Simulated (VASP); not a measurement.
# FeI2 (P-3m1) in VASP: electric field gradients with LDA

Aim: the electric field gradients of FeI2 with LDA.

Program: VASP 6.6.1. These are calculated values, not measurements. Logs are shortened: lines on timing, memory, paths and dates and some standing lists are left out, and cuts for length are marked.

**1. The cell of the first run**

It takes space group P-3m1 (No. 164, trigonal). Conventional cell: a = 4.040 Å, b = 4.040 Å, c = 6.750 Å, α = 90.00°, β = 90.00°, γ = 120.00°. Within 3.8 Å of I (site symmetry 3m) lie 3 Fe at 2.88 Å. Within 3.8 Å of Fe (site symmetry -3m) lie 6 I at 2.88 Å.

**2. Electric field gradients, LDA, collinear spin, ferromagnetic start**

The input, INCAR:

```
SYSTEM = FeI2
PREC = Accurate
ENCUT = 520
EDIFF = 1E-8
ISMEAR = -1
SIGMA = 0.02
LREAL = .FALSE.
LASPH = .TRUE.
NELM = 150
ALGO = Normal
ISIF = 2
LWAVE = .FALSE.
LCHARG = .FALSE.
ISPIN = 2
MAGMOM = 0 0 3
LORBIT = 11
LMAXMIX = 4
GGA = CA
LEFG = .TRUE.
NBANDS = 22
```

The input, KPOINTS:

```
regular mesh
0
G
  12 12 4
  0 0 0
```

The input, POSCAR:

```
FeI2
1.0
    4.0400000000      0.0000000000      0.0000000000
   -2.0200000000      3.4987426313      0.0000000000
    0.0000000000      0.0000000000      6.7500000000
I Fe
2 1
Direct
    0.6666666667      0.3333333333      0.7500000000
    0.3333333333      0.6666666667      0.2500000000
    0.0000000000      0.0000000000      0.0000000000
```

Potentials or basis: VASP PAW LDA potentials, release 64 (I, Fe).

Launch:

```
$ cat potpaw_LDA.64/I/POTCAR potpaw_LDA.64/Fe/POTCAR > POTCAR
$ mpirun -np 1 vasp_std > vasp.out
```

OUTCAR:

```text
SYSTEM = FeI2
   PREC = Accurate
   ENCUT = 520
   EDIFF = 1E-8
   ISMEAR = -1
   LREAL = .FALSE.
   LASPH = .TRUE.
   NELM = 150
   ISIF = 2
   ISPIN = 2
   LORBIT = 11
   GGA = CA

 ion  position               nearest neighbor table
   1  0.667  0.333  0.750-   3 2.88   3 2.88   3 2.88
   2  0.333  0.667  0.250-   3 2.88   3 2.88   3 2.88
   3  0.000  0.000  0.000-   1 2.88   2 2.88   1 2.88   2 2.88   1 2.88   2 2.88

  LATTYP: Found a hexagonal cell.
 ALAT       =     4.0400000000
 C/A-ratio  =     1.6707920792

  Lattice vectors:

 A1 = (   4.0400000000,   0.0000000000,   0.0000000000)
 A2 = (  -2.0200000000,   3.4987426313,   0.0000000000)
 A3 = (   0.0000000000,   0.0000000000,   6.7500000000)

Analysis of symmetry for initial positions (statically):
=====================================================================
 Subroutine PRICEL returns:
 Original cell was already a primitive cell.

 Routine SETGRP: Setting up the symmetry group for a
 hexagonal supercell.

 Subroutine GETGRP returns: Found 12 space group operations
 (whereof 12 operations were pure point group operations)
 out of a pool of 24 trial point group operations.

The static configuration has the point symmetry D_3d.

Analysis of symmetry for dynamics (positions and initial velocities):
=====================================================================
 Subroutine PRICEL returns:
 Original cell was already a primitive cell.

 Routine SETGRP: Setting up the symmetry group for a
 hexagonal supercell.

 Subroutine GETGRP returns: Found 12 space group operations
 (whereof 12 operations were pure point group operations)
 out of a pool of 24 trial point group operations.

The dynamic configuration has the point symmetry D_3d.

Analysis of structural, dynamic, and magnetic symmetry:
=====================================================================
 Subroutine PRICEL returns:
 Original cell was already a primitive cell.

 Routine SETGRP: Setting up the symmetry group for a
 hexagonal supercell.

 Subroutine GETGRP returns: Found 12 space group operations
 (whereof 12 operations were pure point group operations)
 out of a pool of 24 trial point group operations.

The overall configuration has the point symmetry D_3d.

 Subroutine INISYM returns: Found 12 space group operations
 (whereof 12 operations are pure point group operations),
 and found     1 'primitive' translations

----------------------------------------------------------------------------------------

                                     Primitive cell

  volume of cell :      95.4107

  direct lattice vectors                    reciprocal lattice vectors
     4.040000000  0.000000000  0.000000000     0.247524752  0.142908482  0.000000000
    -2.020000000  3.498742631  0.000000000     0.000000000  0.285816965  0.000000000
     0.000000000  0.000000000  6.750000000     0.000000000  0.000000000  0.148148148

  length of vectors
     4.040000000  4.040000000  6.750000000     0.285816965  0.285816965  0.148148148

  position of ions in fractional coordinates (direct lattice)
     0.666666667  0.333333333  0.750000000
     0.333333333  0.666666667  0.250000000
     0.000000000  0.000000000  0.000000000

  ion indices of the primitive-cell ions
   primitive index   ion index
                 1           1
                 2           2
                 3           3

----------------------------------------------------------------------------------------

 KPOINTS: regular mesh

Automatic generation of k-mesh.
 Grid dimensions read from file:
 generate k-points for:   12   12    4

 Generating k-lattice:

[... 65 lines left out ...]
   IBRION =     -1    ionic relax: 0-MD 1-quasi-New 2-CG
   NFREE  =      0    steps in history (QN), initial steepest desc. (CG)
   ISIF   =      2    stress and relaxation
   ISYM   =      2    0-nonsym 1-usesym 2-fastsym
   POTIM  = 0.5000    time-step for ionic-motion
   TEBEG  =    0.0;   TEEND  =   0.0 temperature during run
   PSTRESS=    0.0 pullay stress
   NELECT =      22.0000    total number of electrons
   NUPDOWN=      -1.0000    fix difference up-down
   EMIN   =  10.00;   EMAX   =-10.00  energy-range for DOS
   EFERMI =   0.00;   METHOD = LEGACY
   ISMEAR =    -1;   SIGMA  =   0.02  broadening in eV -4-tet -1-fermi 0-gaus
   EFERMI_NEDOS =   21; number of points for ismear=-14 and -15
   IALGO  =     38    algorithm
   IMIX   =      4    mixing-type and parameters
     AMIX     =   0.40;   BMIX     =  1.00
     AMIX_MAG =   1.60;   BMIX_MAG =  1.00
  volume/ion in A,a.u.               =      31.80       214.62
  Fermi-wavevector in a.u.,A,eV,Ry     =   1.003884  1.897065 13.711710  1.007782
  Thomas-Fermi vector in A             =   2.136464
   LORBIT       =     11    0 simple, 1 ext, 2 COOP (PROOUT), +10 PAW based schemes
   GGA     = CA    functional components
   LHFCALC =     F    Hartree Fock is set to
   AEXX    =    0.0000 exact exchange contribution
   IVDW    =     0    specifies the selected vdW correction
   LEPSILON=     F    determine dielectric tensor
   LRPA    =     F    only Hartree local field effects (RPA)
 spin polarized calculation
  energy-cutoff  :      520.00
  volume of cell :       95.41
 maximum number of plane-waves:      2597
   NGX = 15   NGY = 15   NGZ = 25

 number of electron      22.0000002 magnetization       3.9999544

 Free energy of the ion-electron system (eV)
  ---------------------------------------------------
  ext. energy  EPLUGINS =         0.00000000
  ---------------------------------------------------
  free energy    TOTEN  =       -12.91509295 eV

  energy without entropy =      -12.91106088  energy(sigma->0) =      -12.91307691

 E-fermi :   3.7883     XC(G=0):  -9.1791

 val. band max:        3.7873678372   @ k =   0.2500   0.2500   0.2500
 cond. band min:       3.7893024295   @ k =   0.2500   0.2500   0.5000
 fundamental gap:      0.0019345923
 Fermi energy:         3.7882710987

 spin component 1

 k-point     1 :       0.0000    0.0000    0.0000
  band No.  band energies     occupation
      1      -9.7413      1.00000
      2      -8.9457      1.00000
      3      -1.4711      1.00000
      4       0.0441      1.00000
      5       0.0441      1.00000
      6       0.9451      1.00000
[... 589 lines left out ...]
     21      12.0841      0.00000
     22      12.8727      0.00000

 [... further k-points ...]

 spin component 2

 k-point     1 :       0.0000    0.0000    0.0000
  band No.  band energies     occupation
      1      -9.5733      1.00000
      2      -8.7915      1.00000
      3      -1.1437      1.00000
      4       1.6240      1.00000
      5       1.6240      1.00000
      6       2.8140      1.00000
[... 589 lines left out ...]
     21      12.4012      0.00000
     22      13.1913      0.00000

 [... further k-points ...]

------------------------ aborting loop because EDIFF is reached ----------------------------------------

  FORCE on cell =-STRESS in cart. coord.  units (eV):
  Direction    XX          YY          ZZ          XY          YZ          ZX
  --------------------------------------------------------------------------------------
  -------------------------------------------------------------------------------------
  Total       -3.2387291     -3.2387291     -3.2401228     -0.0000000      0.0000000     -0.0000000
  in kB      -54.3861189    -54.3861189    -54.4095232     -0.0000000      0.0000000     -0.0000000
  external PRESSURE =     -54.3939204 kB  Pullay stress =       0.0000000 kB

 VOLUME and BASIS-vectors are now :
 -----------------------------------------------------------------------------
  energy-cutoff  :      520.00
  volume of cell :       95.41
      direct lattice vectors                 reciprocal lattice vectors
     4.040000000  0.000000000  0.000000000     0.247524752  0.142908482  0.000000000
    -2.020000000  3.498742631  0.000000000     0.000000000  0.285816965  0.000000000
     0.000000000  0.000000000  6.750000000     0.000000000  0.000000000  0.148148148

 POSITION                                       TOTAL-FORCE (eV/Angst)
 -----------------------------------------------------------------------------------
      2.02000      1.16625      5.06250        -0.000000      0.000000      0.880347
     -0.00000      2.33250      1.68750         0.000000     -0.000000     -0.880347
      0.00000      0.00000      0.00000        -0.000000      0.000000      0.000000
 -----------------------------------------------------------------------------------
    total drift:                                0.000000      0.000000     -0.000000

  FREE ENERGIE OF THE ION-ELECTRON SYSTEM (eV)
  ---------------------------------------------------
  free  energy   TOTEN  =       -12.9150929501 eV

  energy  without entropy=      -12.9110608765  energy(sigma->0) =      -12.91307691

 Electric field gradients (V/A^2)
---------------------------------------------------------------------
 ion       V_xx      V_yy      V_zz      V_xy      V_xz      V_yz
---------------------------------------------------------------------
   1      10.725    10.725   -21.450    -0.000    -0.000     0.000
   2      10.725    10.725   -21.450    -0.000    -0.000     0.000
   3       7.957     7.957   -15.915    -0.000    -0.000     0.000
---------------------------------------------------------------------

 Electric field gradients after diagonalization (V/A^2)
 (convention: |V_zz| > |V_xx| > |V_yy|)
----------------------------------------------------------------------
 ion       V_xx      V_yy      V_zz     asymmetry (V_yy - V_xx)/ V_zz
----------------------------------------------------------------------
   1      10.725    10.725   -21.450       0.000
   2      10.725    10.725   -21.450       0.000
   3       7.958     7.957   -15.915       0.000
----------------------------------------------------------------------

           NMR quadrupolar parameters

 Cq : quadrupolar parameter    Cq=e*Q*V_zz/h
 eta: asymmetry parameters     (V_yy - V_xx)/ V_zz
 Q  : nuclear electric quadrupole moment in mb (millibarn)
----------------------------------------------------------------------
 ion       Cq(MHz)       eta       Q (mb)
----------------------------------------------------------------------
   1      -0.052       0.000       1.000
   2      -0.052       0.000       1.000
   3      -0.038       0.000       1.000
----------------------------------------------------------------------

 total charge

# of ion       s       p       d       tot
------------------------------------------
    1        1.519   2.732   0.023   4.273
    2        1.519   2.732   0.023   4.273
    3        0.284   0.249   6.071   6.604
--------------------------------------------------
tot          3.321   5.712   6.117  15.151

 magnetization (x)

# of ion       s       p       d       tot
------------------------------------------
    1        0.008   0.163   0.001   0.173
    2        0.008   0.163   0.001   0.173
    3        0.022   0.018   3.320   3.360
--------------------------------------------------
tot          0.039   0.344   3.323   3.706
```

Wall time 3.8 min (1 thread of Intel Xeon 6975P-C (Granite Rapids), shared host); peak memory 0.34 GiB.

Results:

* Free energy: -12.9151 eV
* Pressure: -5.4 GPa
* Largest force: 0.880 eV/Å
* Band gap on the k mesh: zero (filled and empty bands overlap)
* Net moment: 4.00 μB per cell
* Site moments: I +0.17; Fe +3.36 μB
* Largest electric field gradient by atom: I -21.4; Fe -15.9 V/Å²
* Valence electrons inside the program's atomic spheres: I 4.27; Fe 6.60

Forces on the atoms (eV/Å):
```
I    0.000  0.000  0.880
I    0.000  0.000 -0.880
Fe   0.000  0.000  0.000
```

Electric field gradients, principal values (V/Å²):
```tsv
atom	least	middle	greatest (by size)
1 I	10.725	10.725	-21.450
2 I	10.725	10.725	-21.450
3 Fe	7.957	7.958	-15.915
```

Caveat: the cell stands under tension; without QUAD_EFG the Cq values of the log hold for a quadrupole moment of 1 mb, not for the nuclei; spin-orbit coupling is left out, which moves the levels of the heavy elements; semilocal functionals often make such compounds metallic where correlation or magnetic order opens a gap, which also shifts bond lengths.
